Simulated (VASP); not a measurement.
## Li2Te (antifluorite): computed properties

These are PBEsol GGA, VASP's PBE PAW potentials (set 64) (plane waves; VASP 6.6.1) values and carry that method's errors.

```yaml
space_group: Fm-3m (225)
cell: a = 6.4498 Å, b = 6.4498 Å, c = 6.4498 Å, α = 90.00°, β = 90.00°, γ = 90.00°
volume_per_atom: 22.36 Å^3/atom
band gap (over mesh and band path): 2.34 eV
smallest direct gap (over mesh and band path): 3.14 eV
hill_bulk_modulus: 27.2 GPa
hill_shear_modulus: 18.9 GPa
Poisson's ratio: 0.218
band_edge_character: indirect, Γ to X
density: 3.50 g/cm³
mean ε∞ (DFPT): 5.15
mean ε∞ (independent particles): 5.65
mean static ε: 8.41
optical Γ-point spectrum: 259 (×3), 314 (×3) cm⁻¹
C11: 48.1 GPa
C12: 16.8 GPa
C44: 21.5 GPa
```

```
CELL_PARAMETERS angstrom
      0.00000     3.22491     3.22491
      3.22491     0.00000     3.22491
      3.22491     3.22491     0.00000
ATOMIC_POSITIONS crystal
  Li 0.25000 0.25000 0.25000
  Li 0.75000 0.75000 0.75000
  Te 0.00000 0.00000 0.00000
```

Measured: a 6.517 Å (computed value off by -1.0 %), as given by Syrotyuk et al., Condensed Matter Physics (2015), arXiv:1510.06546. The calculation is for a static lattice, while the measured a holds thermal and zero-point effects, which are part of the difference. Unless said otherwise, spin-orbit coupling is left out, though it shifts the bands of the heavy elements here.

The compound is Li2Te in the antifluorite structure. It was relaxed first. Symmetry was kept, so distortions that lower it aren't found.
